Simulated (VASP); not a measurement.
# BePd (P4/mmm) in VASP: further runs

BePd is run at these levels: r2SCAN; tasks: single point.

Everything below comes from runs of VASP 6.6.1. Logs are shortened: lines on timing, memory, paths and dates and some standing lists are left out, and cuts for length are marked.

## 1. The cell of the first run

Symmetry: P4/mmm, No. 123, tetragonal system. Conventional cell: a = 2.588 Å, b = 2.588 Å, c = 2.926 Å, α = 90.00°, β = 90.00°, γ = 90.00°. Within 3.1 Å of Be (site symmetry 4/mmm) lie 8 Pd at 2.34 Å and 6 Be at 2.59 to 2.93 Å. Pd (site symmetry 4/mmm) has 8 Be at 2.34 Å and 6 Pd at 2.59 to 2.93 Å within 3.1 Å.

## 2. Single point, r2SCAN (strain -0.080 along x and y, +0.040 along z)

POSCAR reads:

```
BePd
1.0
    2.5879600000      0.0000000000      0.0000000000
    0.0000000000      2.5879600000      0.0000000000
    0.0000000000      0.0000000000      2.9255200000
Be Pd
1 1
Direct
    0.0000000000      0.0000000000      0.0000000000
    0.5000000000      0.5000000000      0.5000000000
```

INCAR.step1 reads:

```
ALGO     = Normal         # electronic algorithm
EDIFF    = 1E-4           # SCF threshold, eV
ENCUT    = 520            # plane-wave cutoff, eV
GGA      = PE             # functional
ISMEAR   = 0              # smearing method
LASPH    = True           # aspherical terms in the spheres
LCHARG   = False          # write CHGCAR
LREAL    = False          # projectors in reciprocal space
LWAVE    = True           # write WAVECAR
NBANDS   = 13             # bands
NELM     = 80             # most SCF steps
PREC     = Accurate       # precision mode
SIGMA    = 0.15           # smearing width, eV
```

INCAR.step2 reads:

```
ALGO     = Normal         # electronic algorithm
EDIFF    = 1E-6           # SCF threshold, eV
ENCUT    = 520            # plane-wave cutoff, eV
ISIF     = 2              # what is computed and relaxed
ISMEAR   = 0              # smearing method
ISTART   = 1            
LASPH    = True           # aspherical terms in the spheres
LCHARG   = True           # write CHGCAR
LELF     = True           # ELF
LMIXTAU  = True         
LREAL    = False          # projectors in reciprocal space
LVHAR    = True         
LWAVE    = False          # write WAVECAR
METAGGA  = R2SCAN         # meta-GGA
NBANDS   = 13             # bands
NELM     = 80             # most SCF steps
PREC     = Accurate       # precision mode
SIGMA    = 0.15           # smearing width, eV
```

KPOINTS reads:

```
k-points
0
Gamma
  16 16 16
```

Potentials or basis: VASP PAW PBE potentials, release 64 (Be, Pd).

The run is started by

```bash
> cat potpaw_PBE.64/Be/POTCAR potpaw_PBE.64/Pd/POTCAR > POTCAR
> cp INCAR.step1 INCAR
> mpirun -np 1 vasp_std > vasp.out
> cp INCAR.step2 INCAR
> mpirun -np 1 vasp_std > vasp.out
```

OUTCAR:

```text
EDIFF = 1E-6
   ENCUT = 520
   ISIF = 2
   ISMEAR = 0
   ISTART = 1
   LASPH = True
   LREAL = False
   METAGGA = R2SCAN
   NELM = 80
   PREC = Accurate

 ion  position               nearest neighbor table
   1  0.000  0.000  0.000-   2 2.34   2 2.34   2 2.34   2 2.34   2 2.34   2 2.34   2 2.34   2 2.34

   2  0.500  0.500  0.500-   1 2.34   1 2.34   1 2.34   1 2.34   1 2.34   1 2.34   1 2.34   1 2.34

  LATTYP: Found a simple tetragonal cell.
 ALAT       =     2.5879600000
 C/A-ratio  =     1.1304347826

  Lattice vectors:

 A1 = (   2.5879600000,   0.0000000000,   0.0000000000)
 A2 = (   0.0000000000,   2.5879600000,   0.0000000000)
 A3 = (   0.0000000000,   0.0000000000,   2.9255200000)

Analysis of symmetry for initial positions (statically):
=====================================================================
 Subroutine PRICEL returns:
 Original cell was already a primitive cell.

 Routine SETGRP: Setting up the symmetry group for a
 simple tetragonal supercell.

 Subroutine GETGRP returns: Found 16 space group operations
 (whereof 16 operations were pure point group operations)
 out of a pool of 16 trial point group operations.

The static configuration has the point symmetry D_4h.

Analysis of symmetry for dynamics (positions and initial velocities):
=====================================================================
 Subroutine PRICEL returns:
 Original cell was already a primitive cell.

 Routine SETGRP: Setting up the symmetry group for a
 simple tetragonal supercell.

 Subroutine GETGRP returns: Found 16 space group operations
 (whereof 16 operations were pure point group operations)
 out of a pool of 16 trial point group operations.

The dynamic configuration has the point symmetry D_4h.

 Subroutine INISYM returns: Found 16 space group operations
 (whereof 16 operations are pure point group operations),
 and found     1 'primitive' translations

----------------------------------------------------------------------------------------

                                     Primitive cell

  volume of cell :      19.5938

  direct lattice vectors                    reciprocal lattice vectors
     2.587960000  0.000000000  0.000000000     0.386404736  0.000000000  0.000000000
     0.000000000  2.587960000  0.000000000     0.000000000  0.386404736  0.000000000
     0.000000000  0.000000000  2.925520000     0.000000000  0.000000000  0.341819574

  length of vectors
     2.587960000  2.587960000  2.925520000     0.386404736  0.386404736  0.341819574

  position of ions in fractional coordinates (direct lattice)
     0.000000000  0.000000000  0.000000000
     0.500000000  0.500000000  0.500000000

  ion indices of the primitive-cell ions
   primitive index   ion index
                 1           1
                 2           2

----------------------------------------------------------------------------------------

 KPOINTS: k-points

Automatic generation of k-mesh.
 Grid dimensions read from file:
 generate k-points for:   16   16   16

 Generating k-lattice:

  Cartesian coordinates                     Fractional coordinates (reciprocal lattice)
     0.024150296  0.000000000  0.000000000     0.062500000  0.000000000  0.000000000
     0.000000000  0.024150296  0.000000000     0.000000000  0.062500000  0.000000000
     0.000000000  0.000000000  0.021363723     0.000000000  0.000000000  0.062500000

  Length of vectors
     0.024150296  0.024150296  0.021363723

  Shift w.r.t. Gamma in fractional coordinates (k-lattice)
     0.000000000  0.000000000  0.000000000

 Subroutine IBZKPT returns following result:
 ===========================================

 Found    405 irreducible k-points:

 Following reciprocal coordinates:
            Coordinates               Weight
  0.000000  0.000000  0.000000      1.000000
  0.062500  0.000000  0.000000      4.000000
  0.125000  0.000000  0.000000      4.000000
  0.187500  0.000000  0.000000      4.000000
  0.250000  0.000000  0.000000      4.000000
  0.312500  0.000000  0.000000      4.000000
[... 16 lines left out ...]
  0.437500  0.125000  0.000000      8.000000
  0.500000  0.125000  0.000000      4.000000
 [... further k-points ...]
   k-points           NKPTS =    405   k-points in BZ     NKDIM =    405   number of bands    NBANDS=     13
   number of dos      NEDOS =    301   number of ions     NIONS =      2
   total plane-waves  NPLWV =   9600
   dimension x,y,z NGX =    20 NGY =   20 NGZ =   24
   dimension x,y,z NGXF=    40 NGYF=   40 NGZF=   48
   ions per type =               1   1
   NGX,Y,Z   is equivalent  to a cutoff of  12.85, 12.85, 13.64 a.u.
   NGXF,Y,Z  is equivalent  to a cutoff of  25.70, 25.70, 27.28 a.u.
 SYSTEM =  unknown system
   PREC   = accura    normal or accurate (medium, high low for compatibility)
   ISTART =      1    job   : 0-new  1-cont  2-samecut
   ICHARG =      0    charge: 1-file 2-atom 10-const
   ISPIN  =      1    spin polarized calculation?
   LNONCOLLINEAR =      F non collinear calculations
   LSORBIT =      F    spin-orbit coupling
   LASPH  =      T    aspherical Exc in radial PAW
   ENCUT  =  520.0 eV  38.22 Ry    6.18 a.u.   4.81  4.81  5.44*2*pi/ulx,y,z
   NELM   =     80;   NELMIN=  2; NELMDL=  0     # of ELM steps
   EDIFF  = 0.1E-05   stopping-criterion for ELM
   LREAL  =      F    real-space projection
   EDIFFG = 0.1E-04   stopping-criterion for IOM
   NSW    =      0    number of steps for IOM
   IBRION =     -1    ionic relax: 0-MD 1-quasi-New 2-CG
   NFREE  =      0    steps in history (QN), initial steepest desc. (CG)
   ISIF   =      2    stress and relaxation
   ISYM   =      2    0-nonsym 1-usesym 2-fastsym
   POTIM  = 0.5000    time-step for ionic-motion
   TEBEG  =    0.0;   TEEND  =   0.0 temperature during run
   PSTRESS=    0.0 pullay stress
   NELECT =      12.0000    total number of electrons
   NUPDOWN=      -1.0000    fix difference up-down
   EMIN   =  10.00;   EMAX   =-10.00  energy-range for DOS
   EFERMI =   0.00;   METHOD = LEGACY
   ISMEAR =     0;   SIGMA  =   0.15  broadening in eV -4-tet -1-fermi 0-gaus
   EFERMI_NEDOS =   21; number of points for ismear=-14 and -15
   IALGO  =     38    algorithm
   IMIX   =      4    mixing-type and parameters
     AMIX     =   0.40;   BMIX     =  1.00
     AMIX_MAG =   1.60;   BMIX_MAG =  1.00
  volume/ion in A,a.u.               =       9.80        66.11
  Fermi-wavevector in a.u.,A,eV,Ry     =   1.390259  2.627209 26.297630  1.932821
  Thomas-Fermi vector in A             =   2.514212
   LORBIT       =      0    0 simple, 1 ext, 2 COOP (PROOUT), +10 PAW based schemes
   METAGGA = R2SCAN    functional components
   LHFCALC =     F    Hartree Fock is set to
   AEXX    =    0.0000 exact exchange contribution
   IVDW    =     0    specifies the selected vdW correction
   LEPSILON=     F    determine dielectric tensor
   LRPA    =     F    only Hartree local field effects (RPA)
 non-spin polarized calculation
 Gauss-broadening in eV      SIGMA  =   0.15
  energy-cutoff  :      520.00
  volume of cell :       19.59
 maximum number of plane-waves:       548
 NGX is ok and might be reduce to    20
   NGX =  9   NGY =  9   NGZ = 11

 number of electron      12.0000006 magnetization

 Free energy of the ion-electron system (eV)
  ---------------------------------------------------
  ext. energy  EPLUGINS =         0.00000000
  ---------------------------------------------------
  free energy    TOTEN  =       -28.13288437 eV

  energy without entropy =      -28.12899818  energy(sigma->0) =      -28.13094127

 E-fermi :  11.6553     XC(G=0): -14.2121

 val. band max:       11.6294185418   @ k =   0.4375   0.4375   0.1875
 cond. band min:      11.6632567749   @ k =   0.4375   0.1250   0.4375
 fundamental gap:      0.0338382331
 Fermi energy:        11.6552944901

 k-point     1 :       0.0000    0.0000    0.0000
  band No.  band energies     occupation
      1       0.5680      2.00000
      2       4.7750      2.00000
      3       5.0139      2.00000
      4       8.9937      2.00000
      5       8.9937      2.00000
      6       9.6204      2.00000
      7      15.3148      0.00000
      8      19.3762      0.00000
      9      19.3762      0.00000
     10      26.2777      0.00000
     11      28.2873      0.00000
     12      31.9178      0.00000
     13      33.5822      0.00000

 k-point     2 :       0.0625    0.0000    0.0000
  band No.  band energies     occupation
      1       0.6628      2.00000
      2       4.8313      2.00000
      3       5.0604      2.00000
      4       8.8243      2.00000
      5       9.0036      2.00000
      6       9.5202      2.00000
      7      15.5610      0.00000
      8      18.9470      0.00000
      9      19.5403      0.00000
     10      26.2045      0.00000
     11      28.6203      0.00000
     12      31.9296      0.00000
     13      33.5886      0.00000

 k-point     3 :       0.1250    0.0000    0.0000
  band No.  band energies     occupation
      1       0.9374      2.00000
      2       4.9676      2.00000
      3       5.2230      2.00000
      4       8.3927      2.00000
      5       9.0316      2.00000
      6       9.2483      2.00000
      7      16.2257      0.00000
      8      17.9022      0.00000
      9      20.0065      0.00000
     10      25.9196      0.00000
     11      29.2880      0.00000
     12      32.0194      0.00000
     13      33.7398      0.00000

 k-point     4 :       0.1875    0.0000    0.0000
  band No.  band energies     occupation
      1       1.3642      2.00000
      2       5.1249      2.00000
      3       5.5292      2.00000
      4       7.8439      2.00000
      5       8.8723      2.00000
      6       9.0739      2.00000
      7      16.6254      0.00000
      8      17.1719      0.00000
      9      20.7135      0.00000
     10      25.4246      0.00000
     11      29.6561      0.00000
     12      32.1867      0.00000
     13      33.5741      0.00000

 k-point     5 :       0.2500    0.0000    0.0000
  band No.  band energies     occupation
      1       1.8994      2.00000
      2       5.2893      2.00000
      3       5.9322      2.00000
      4       7.2932      2.00000
      5       8.4668      2.00000
      6       9.1243      2.00000
      7      15.3636      0.00000
      8      18.2955      0.00000
      9      21.5927      0.00000
     10      24.8046      0.00000
     11      29.6622      0.00000
     12      31.6947      0.00000
     13      32.2703      0.00000
[... 257 lines left out ...]
 k-point    22 :       0.3750    0.1250    0.0000
  band No.  band energies     occupation
      1       3.4108      2.00000
      2       5.8921      2.00000
      3       6.1522      2.00000
      4       6.5623      2.00000
      5       8.1473      2.00000
      6       8.8297      2.00000
      7      13.5264      0.00000
      8      21.0381      0.00000
      9      21.6467      0.00000
     10      24.8435      0.00000
     11      28.4083      0.00000
     12      28.7234      0.00000
     13      31.4226      0.00000

 k-point    23 :       0.4375    0.1250    0.0000
  band No.  band energies     occupation
      1       3.8782      2.00000
      2       5.8962      2.00000
      3       6.0447      2.00000
      4       6.3418      2.00000
      5       8.3826      2.00000
      6       8.8716      2.00000
      7      12.9403      0.00000
      8      22.0056      0.00000
      9      22.0075      0.00000
     10      25.2182      0.00000
     11      27.1401      0.00000
     12      27.4150      0.00000
     13      31.2623      0.00000

 k-point    24 :       0.5000    0.1250    0.0000
  band No.  band energies     occupation
      1       4.0766      2.00000
      2       5.7934      2.00000
      3       6.0687      2.00000
      4       6.2666      2.00000
      5       8.4857      2.00000
      6       8.8866      2.00000
      7      12.7361      0.00000
      8      22.1003      0.00000
      9      22.4554      0.00000
     10      25.8323      0.00000
     11      26.4894      0.00000
     12      26.5900      0.00000
     13      31.2711      0.00000

 [... further k-points ...]

------------------------ aborting loop because EDIFF is reached ----------------------------------------

  FORCE on cell =-STRESS in cart. coord.  units (eV):
  Direction    XX          YY          ZZ          XY          YZ          ZX
  --------------------------------------------------------------------------------------
  -------------------------------------------------------------------------------------
  Total        5.2114396      5.2114396      2.7079367      0.0000000      0.0000000      0.0000000
  in kB      426.1378368    426.1378368    221.4271636      0.0000000      0.0000000      0.0000000
  external PRESSURE =     357.9009457 kB  Pullay stress =       0.0000000 kB

 VOLUME and BASIS-vectors are now :
 -----------------------------------------------------------------------------
  energy-cutoff  :      520.00
  volume of cell :       19.59
      direct lattice vectors                 reciprocal lattice vectors
     2.587960000  0.000000000  0.000000000     0.386404736  0.000000000  0.000000000
     0.000000000  2.587960000  0.000000000     0.000000000  0.386404736  0.000000000
     0.000000000  0.000000000  2.925520000     0.000000000  0.000000000  0.341819574

 POSITION                                       TOTAL-FORCE (eV/Angst)
 -----------------------------------------------------------------------------------
      0.00000      0.00000      0.00000         0.000000      0.000000      0.000000
      1.29398      1.29398      1.46276         0.000000      0.000000      0.000000
 -----------------------------------------------------------------------------------
    total drift:                               -0.000000      0.000000      0.000000

  FREE ENERGIE OF THE ION-ELECTRON SYSTEM (eV)
  ---------------------------------------------------
  free  energy   TOTEN  =       -28.1328843681 eV

  energy  without entropy=      -28.1289981790  energy(sigma->0) =      -28.13094127
```

Run time: 2.6 min. Hardware: 1 thread of Intel Xeon Platinum 8488C (Sapphire Rapids), shared host; peak memory 0.23 GiB.

What came out:

```
Free energy            : -28.1329 eV
Pressure               : 35.8 GPa
Band gap on the k mesh : zero (bands 6 and 7 overlap by 7.51 eV)
```

Caveat: the cell differs from its parent crystal (strain -0.080 along x and y, +0.040 along z); the stress differs along the axes, from 22 to 43 GPa; the PAW data sets were made with another functional, which shifts forces and pressure a little.

## 3. Single point, r2SCAN (strain -0.080 along x and y, +0.080 along z)

Changes to POSCAR since step 2:

```diff
@@ -4,3 +4,3 @@
     0.0000000000      2.5879600000      0.0000000000
-    0.0000000000      0.0000000000      2.9255200000
+    0.0000000000      0.0000000000      3.0380400000
 Be Pd
```

INCAR.step1 reads:

```
SYSTEM = BePd
PREC = Accurate ; ENCUT = 520
ISMEAR = 0 ; SIGMA = 0.15
LREAL = .False. ; LASPH = .True.
NELM = 80 ; NBANDS = 13
GGA = PE ; ALGO = Normal
EDIFF = 1E-4 ; LWAVE = .True.
LCHARG = .False.
```

INCAR.step2 reads:

```
SYSTEM = BePd
PREC = Accurate ; ENCUT = 520
EDIFF = 1E-6 ; ISMEAR = 0
SIGMA = 0.15 ; LREAL = .False.
LASPH = .True. ; NELM = 80
ALGO = Normal ; ISIF = 2
LWAVE = .False. ; LCHARG = .True.
METAGGA = R2SCAN ; LMIXTAU = .True.
LELF = .True. ; LVHAR = .True.
NBANDS = 13 ; ISTART = 1
```

KPOINTS reads:

```
regular mesh
0
Gamma
  16 16 16
  0 0 0
```

Potentials or basis: VASP PAW PBE potentials, release 64 (Be, Pd).

The run is started by

```bash
> cat potpaw_PBE.64/Be/POTCAR potpaw_PBE.64/Pd/POTCAR > POTCAR
> cp INCAR.step1 INCAR
> mpirun -np 1 vasp_std > vasp.out
> cp INCAR.step2 INCAR
> mpirun -np 1 vasp_std > vasp.out
```

Wall time 2.6 min (1 thread of Intel Xeon Platinum 8488C (Sapphire Rapids), shared host); peak memory 0.23 GiB.

It converged, with:

```
Free energy            : -28.2058 eV
Pressure               : 25.6 GPa
Band gap on the k mesh : zero (bands 6 and 7 overlap by 7.52 eV)
```

Stress tensor (GPa, compression positive):
```
33.74  0.00  0.00
 0.00 33.74  0.00
 0.00  0.00  9.47
```

Levels at points of the mesh, in eV from the Fermi level:
| k point | band 3 | band 4 | band 5 | band 6 | band 7 | band 8 | band 9 | band 10 |
| --- | --- | --- | --- | --- | --- | --- | --- | --- |
| (0.00, 0.00, 0.00) | -6.27 | -2.48 | -2.48 | -1.73 | 3.04 | 8.17 | 8.17 | 13.71 |
| (0.50, 0.00, 0.00) | -5.45 | -4.43 | -3.72 | -2.21 | 1.36 | 10.74 | 11.24 | 13.06 |
| (0.50, 0.50, 0.00) | -4.41 | -4.41 | -1.21 | -1.21 | -0.29 | 8.20 | 8.27 | 8.47 |
| (0.00, 0.00, 0.50) | -6.25 | -3.47 | -3.47 | -1.67 | -1.54 | 12.50 | 12.50 | 13.13 |
| (0.50, 0.00, 0.50) | -3.43 | -2.83 | -2.71 | -1.82 | -1.57 | 6.39 | 6.65 | 11.73 |
| (0.50, 0.50, 0.50) | -7.01 | -1.56 | -0.27 | 5.94 | 6.32 | 6.83 | 6.83 | 7.01 |

Caveat: the cell differs from its parent crystal (strain -0.080 along x and y, +0.080 along z); the stress differs along the axes, from 9 to 34 GPa; the PAW data sets were made with another functional, which shifts forces and pressure a little.

(Part 1 of 2 ends here.)

The gap in the log of VASP goes by the Fermi energy; the results here count the filled bands.